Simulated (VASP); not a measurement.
# TiO2 (Anatase) (I4_1/amd) in VASP: single point with LDA

Aim: the single point of TiO2 (Anatase) with LDA.

Program: VASP 6.6.1. These are calculated values, not measurements. Logs are shortened: lines on timing, memory, paths and dates and some standing lists are left out, and cuts for length are marked.

### Step 1. The cell of the first run

It takes space group I4_1/amd (No. 141, tetragonal). The conventional cell has a = 3.822 Å, b = 3.822 Å, c = 9.610 Å, α = 90.00°, β = 90.00°, γ = 90.00°. Ti (site symmetry -4m2) is surrounded by 6 O at 1.96 to 1.98 Å. O (site symmetry 2mm) has 3 Ti at 1.96 to 1.98 Å as nearest neighbours.

### Step 2. Single point, LDA (hydrostatic strain +1%)

Input file INCAR:

```
ALGO = Normal
EDIFF = 1E-7
ENCUT = 520
ISIF = 2
ISMEAR = 0
LASPH = T
LCHARG = F
LREAL = F
LUSENCCL = F
LWAVE = F
NBANDS = 33
NELM = 100
PREC = Accurate
SIGMA = 0.01
```

Input file KPOINTS:

```
k-points
0
Gamma
  6 6 6
```

Input file POSCAR:

```
TiO2
1.0
   -1.9110210000      1.9110210000      4.8048730000
    1.9110210000     -1.9110210000      4.8048730000
    1.9110210000      1.9110210000     -4.8048730000
Ti O
2 4
Direct
    0.0000000000      0.0000000000      0.0000000000
    0.7500000000      0.2500000000      0.5000000000
    0.2059954872      0.2059954872      0.0000000000
    0.9559954872      0.4559954872      0.5000000000
    0.5440045128      0.0440045128      0.5000000000
    0.7940045128      0.7940045128      0.0000000000
```

Potentials or basis: VASP PAW LDA potentials, release 64 (Ti_sv, O).

Started as:

```console
$ cat potpaw_LDA.64/Ti_sv/POTCAR potpaw_LDA.64/O/POTCAR > POTCAR
$ mpirun -np 1 vasp_std > vasp.out
```

OUTCAR:

```text
EDIFF = 1E-7
   ENCUT = 520
   ISIF = 2
   ISMEAR = 0
   LASPH = T
   LREAL = F
   NELM = 100
   PREC = Accurate

 ion  position               nearest neighbor table
   1  0.000  0.000  0.000-   5 1.96   4 1.96   5 1.96   4 1.96   3 1.98   6 1.98
   2  0.750  0.250  0.500-   6 1.96   3 1.96   6 1.96   3 1.96   4 1.98   5 1.98
   3  0.206  0.206  0.000-   2 1.96   2 1.96   1 1.98
   4  0.956  0.456  0.500-   1 1.96   1 1.96   2 1.98
   5  0.544  0.044  0.500-   1 1.96   1 1.96   2 1.98
   6  0.794  0.794  0.000-   2 1.96   2 1.96   1 1.98

  LATTYP: Found a body centered tetragonal cell.
 ALAT       =     3.8220420000
 C/A-ratio  =     2.5142962846

  Lattice vectors:

 A1 = (  -1.9110210000,   1.9110210000,   4.8048730000)
 A2 = (   1.9110210000,  -1.9110210000,   4.8048730000)
 A3 = (   1.9110210000,   1.9110210000,  -4.8048730000)

Analysis of symmetry for initial positions (statically):
=====================================================================
 Subroutine PRICEL returns:
 Original cell was already a primitive cell.

 Routine SETGRP: Setting up the symmetry group for a
 body centered tetragonal supercell.

 Subroutine GETGRP returns: Found 16 space group operations
 (whereof  8 operations were pure point group operations)
 out of a pool of 16 trial point group operations.

The static configuration has the point symmetry D_2d.
 The point group associated with its full space group is D_4h.

Analysis of symmetry for dynamics (positions and initial velocities):
=====================================================================
 Subroutine PRICEL returns:
 Original cell was already a primitive cell.

 Routine SETGRP: Setting up the symmetry group for a
 body centered tetragonal supercell.

 Subroutine GETGRP returns: Found 16 space group operations
 (whereof  8 operations were pure point group operations)
 out of a pool of 16 trial point group operations.

The dynamic configuration has the point symmetry D_2d.
 The point group associated with its full space group is D_4h.

 Subroutine INISYM returns: Found 16 space group operations
 (whereof  8 operations are pure point group operations),
 and found     1 'primitive' translations

----------------------------------------------------------------------------------------

                                     Primitive cell

  volume of cell :      70.1896

  direct lattice vectors                    reciprocal lattice vectors
    -1.911021000  1.911021000  4.804873000     0.000000000  0.261640244  0.104061023
     1.911021000 -1.911021000  4.804873000     0.261640244  0.000000000  0.104061023
     1.911021000  1.911021000 -4.804873000     0.261640244  0.261640244  0.000000000

  length of vectors
     5.512785781  5.512785781  5.512785781     0.281574703  0.281574703  0.370015181

  position of ions in fractional coordinates (direct lattice)
     0.000000000  0.000000000  0.000000000
     0.750000000  0.250000000  0.500000000
     0.205995487  0.205995487  0.000000000
     0.955995487  0.455995487  0.500000000
     0.544004513  0.044004513  0.500000000
     0.794004513  0.794004513  0.000000000

  ion indices of the primitive-cell ions
   primitive index   ion index
                 1           1
                 2           2
                 3           3
                 4           4
                 5           5
                 6           6

----------------------------------------------------------------------------------------

 KPOINTS: k-points

Automatic generation of k-mesh.
 Grid dimensions read from file:
 generate k-points for:    6    6    6

 Generating k-lattice:

  Cartesian coordinates                     Fractional coordinates (reciprocal lattice)
     0.000000000  0.043606707  0.017343504     0.166666667  0.000000000  0.000000000
     0.043606707  0.000000000  0.017343504     0.000000000  0.166666667  0.000000000
     0.043606707  0.043606707  0.000000000     0.000000000  0.000000000  0.166666667

  Length of vectors
     0.046929117  0.046929117  0.061669197

  Shift w.r.t. Gamma in fractional coordinates (k-lattice)
     0.000000000  0.000000000  0.000000000

 Subroutine IBZKPT returns following result:
 ===========================================

 Found     30 irreducible k-points:

 Following reciprocal coordinates:
            Coordinates               Weight
  0.000000  0.000000  0.000000      1.000000
  0.166667  0.000000  0.000000      8.000000
  0.333333  0.000000  0.000000      8.000000
  0.500000  0.000000  0.000000      4.000000
  0.166667  0.166667  0.000000      8.000000
  0.333333  0.166667  0.000000     16.000000
[... 16 lines left out ...]
 -0.333333 -0.333333  0.166667      8.000000
 -0.166667 -0.333333  0.166667      8.000000
 [... further k-points ...]
   k-points           NKPTS =     30   k-points in BZ     NKDIM =     30   number of bands    NBANDS=     33
   number of dos      NEDOS =    301   number of ions     NIONS =      6
   total plane-waves  NPLWV =  74088
   dimension x,y,z NGX =    42 NGY =   42 NGZ =   42
   dimension x,y,z NGXF=    84 NGYF=   84 NGZF=   84
   ions per type =               2   4
   NGX,Y,Z   is equivalent  to a cutoff of  12.67, 12.67, 12.67 a.u.
   NGXF,Y,Z  is equivalent  to a cutoff of  25.33, 25.33, 25.33 a.u.
 SYSTEM =  unknown system
   PREC   = accura    normal or accurate (medium, high low for compatibility)
   ISTART =      0    job   : 0-new  1-cont  2-samecut
   ICHARG =      2    charge: 1-file 2-atom 10-const
   ISPIN  =      1    spin polarized calculation?
   LNONCOLLINEAR =      F non collinear calculations
   LSORBIT =      F    spin-orbit coupling
   LASPH  =      T    aspherical Exc in radial PAW
   ENCUT  =  520.0 eV  38.22 Ry    6.18 a.u.  10.25 10.25 10.25*2*pi/ulx,y,z
   NELM   =    100;   NELMIN=  2; NELMDL= -5     # of ELM steps
   EDIFF  = 0.1E-06   stopping-criterion for ELM
   LREAL  =      F    real-space projection
   EDIFFG = 0.1E-05   stopping-criterion for IOM
   NSW    =      0    number of steps for IOM
   IBRION =     -1    ionic relax: 0-MD 1-quasi-New 2-CG
   NFREE  =      0    steps in history (QN), initial steepest desc. (CG)
   ISIF   =      2    stress and relaxation
   ISYM   =      2    0-nonsym 1-usesym 2-fastsym
   POTIM  = 0.5000    time-step for ionic-motion
   TEBEG  =    0.0;   TEEND  =   0.0 temperature during run
   PSTRESS=    0.0 pullay stress
   NELECT =      48.0000    total number of electrons
   NUPDOWN=      -1.0000    fix difference up-down
   EMIN   =  10.00;   EMAX   =-10.00  energy-range for DOS
   EFERMI =   0.00;   METHOD = LEGACY
   ISMEAR =     0;   SIGMA  =   0.01  broadening in eV -4-tet -1-fermi 0-gaus
   EFERMI_NEDOS =   21; number of points for ismear=-14 and -15
   IALGO  =     38    algorithm
   IMIX   =      4    mixing-type and parameters
     AMIX     =   0.40;   BMIX     =  1.00
     AMIX_MAG =   1.60;   BMIX_MAG =  1.00
  volume/ion in A,a.u.               =      11.70        78.94
  Fermi-wavevector in a.u.,A,eV,Ry     =   1.442329  2.725606 28.304372  2.080313
  Thomas-Fermi vector in A             =   2.560861
   LORBIT       =      0    0 simple, 1 ext, 2 COOP (PROOUT), +10 PAW based schemes
   GGA     = CA    functional components
   LHFCALC =     F    Hartree Fock is set to
   AEXX    =    0.0000 exact exchange contribution
   IVDW    =     0    specifies the selected vdW correction
   LEPSILON=     F    determine dielectric tensor
   LRPA    =     F    only Hartree local field effects (RPA)
 non-spin polarized calculation
 Gauss-broadening in eV      SIGMA  =   0.01
  energy-cutoff  :      520.00
  volume of cell :       70.19
 maximum number of plane-waves:      1906
 NGX is ok and might be reduce to    42
   NGX = 21   NGY = 21   NGZ = 21

 number of electron      48.0000005 magnetization

 Free energy of the ion-electron system (eV)
  ---------------------------------------------------
  ext. energy  EPLUGINS =         0.00000000
  ---------------------------------------------------
  free energy    TOTEN  =       -58.71030254 eV

  energy without entropy =      -58.71030254  energy(sigma->0) =      -58.71030254

 E-fermi :   2.7893     XC(G=0): -11.1828

 val. band max:        2.7225770303   @ k =   0.5000   0.5000   0.0000
 cond. band min:       4.7741546427   @ k =   0.0000   0.0000   0.0000
 fundamental gap:      2.0515776124
 Fermi energy:         2.7892587539

 k-point     1 :       0.0000    0.0000    0.0000
  band No.  band energies     occupation
      1     -52.9331      2.00000
      2     -52.8756      2.00000
      3     -29.7856      2.00000
      4     -29.5448      2.00000
      5     -29.5448      2.00000
      6     -29.4761      2.00000
[... 25 lines left out ...]
     32       7.9466      0.00000
     33       8.0014      0.00000

 k-point     2 :       0.1667    0.0000    0.0000
  band No.  band energies     occupation
      1     -52.9298      2.00000
      2     -52.8779      2.00000
      3     -29.7777      2.00000
      4     -29.5760      2.00000
      5     -29.5472      2.00000
      6     -29.4880      2.00000
[... 25 lines left out ...]
     32       8.2188      0.00000
     33       8.5246      0.00000

 k-point     3 :       0.3333    0.0000    0.0000
  band No.  band energies     occupation
      1     -52.9219      2.00000
      2     -52.8838      2.00000
      3     -29.7613      2.00000
      4     -29.6357      2.00000
      5     -29.5513      2.00000
      6     -29.5059      2.00000
[... 25 lines left out ...]
     32       8.5790      0.00000
     33       9.0051      0.00000

 k-point     4 :       0.5000    0.0000    0.0000
  band No.  band energies     occupation
      1     -52.9167      2.00000
      2     -52.8880      2.00000
      3     -29.7512      2.00000
      4     -29.6673      2.00000
      5     -29.5531      2.00000
      6     -29.5103      2.00000
[... 25 lines left out ...]
     32       8.6702      0.00000
     33       9.2434      0.00000

 k-point     5 :       0.1667    0.1667    0.0000
  band No.  band energies     occupation
      1     -52.9249      2.00000
      2     -52.8818      2.00000
      3     -29.7610      2.00000
      4     -29.5984      2.00000
      5     -29.5640      2.00000
      6     -29.4955      2.00000
[... 604 lines left out ...]
 k-point    22 :      -0.1667    0.5000    0.1667
  band No.  band energies     occupation
      1     -52.9153      2.00000
      2     -52.8904      2.00000
      3     -29.7277      2.00000
      4     -29.6466      2.00000
      5     -29.5568      2.00000
      6     -29.5096      2.00000
[... 25 lines left out ...]
     32       8.6596      0.00000
     33       8.8095      0.00000

 k-point    23 :      -0.3333   -0.3333    0.1667
  band No.  band energies     occupation
      1     -52.9159      2.00000
      2     -52.8909      2.00000
      3     -29.7082      2.00000
      4     -29.6182      2.00000
      5     -29.5694      2.00000
      6     -29.5072      2.00000
[... 25 lines left out ...]
     32       8.5856      0.00000
     33       9.0250      0.00000

 k-point    24 :      -0.1667   -0.3333    0.1667
  band No.  band energies     occupation
      1     -52.9229      2.00000
      2     -52.8849      2.00000
      3     -29.7350      2.00000
      4     -29.5903      2.00000
      5     -29.5563      2.00000
      6     -29.4830      2.00000
[... 25 lines left out ...]
     32       8.3339      0.00000
     33       8.4685      0.00000

 [... further k-points ...]
[... 5 lines left out ...]
  --------------------------------------------------------------------------------------
  -------------------------------------------------------------------------------------
  Total       -5.0747474     -5.0747474     -3.5084271      0.0000000      0.0000000      0.0000000
  in kB     -115.8383024   -115.8383024    -80.0848224      0.0000000      0.0000000      0.0000000
  external PRESSURE =    -103.9204757 kB  Pullay stress =       0.0000000 kB

 VOLUME and BASIS-vectors are now :
 -----------------------------------------------------------------------------
  energy-cutoff  :      520.00
  volume of cell :       70.19
      direct lattice vectors                 reciprocal lattice vectors
    -1.911021000  1.911021000  4.804873000     0.000000000  0.261640244  0.104061023
     1.911021000 -1.911021000  4.804873000     0.261640244  0.000000000  0.104061023
     1.911021000  1.911021000 -4.804873000     0.261640244  0.261640244  0.000000000

 POSITION                                       TOTAL-FORCE (eV/Angst)
 -----------------------------------------------------------------------------------
      0.00000      0.00000      0.00000        -0.000000     -0.000000      0.000000
     -0.00000      1.91102      2.40244         0.000000     -0.000000      0.000000
      0.00000      0.00000      1.97956         0.000000     -0.000000      0.036080
      0.00000      1.91102      4.38200        -0.000000      0.000000      0.036080
      0.00000      1.91102      0.42287        -0.000000      0.000000     -0.036080
      0.00000      0.00000      7.63018         0.000000     -0.000000     -0.036080
 -----------------------------------------------------------------------------------
    total drift:                               -0.000000     -0.000000     -0.000000

  FREE ENERGIE OF THE ION-ELECTRON SYSTEM (eV)
  ---------------------------------------------------
  free  energy   TOTEN  =       -58.7103025436 eV

  energy  without entropy=      -58.7103025436  energy(sigma->0) =      -58.71030254
```

Run time: 98 s. Hardware: 1 × NVIDIA H100 80GB with 1 thread of AMD EPYC 7R13 (Zen 3), shared host; peak memory 1.3 GiB.

Results:

```
Free energy            : -58.7103 eV
Pressure               : -10.4 GPa
Largest force          : 0.036 eV/Å
Band gap on the k mesh : 2.05 eV, indirect (least direct gap 2.30 eV)
```

Forces in eV/Å, atoms in the order of the input:
```
Ti   0.000  0.000  0.000
Ti   0.000  0.000  0.000
O    0.000  0.000  0.036
O    0.000  0.000  0.036
O    0.000  0.000 -0.036
O    0.000  0.000 -0.036
```

Stress tensor (GPa, compression positive):
```
-11.58   0.00   0.00
  0.00 -11.58   0.00
  0.00   0.00  -8.01
```
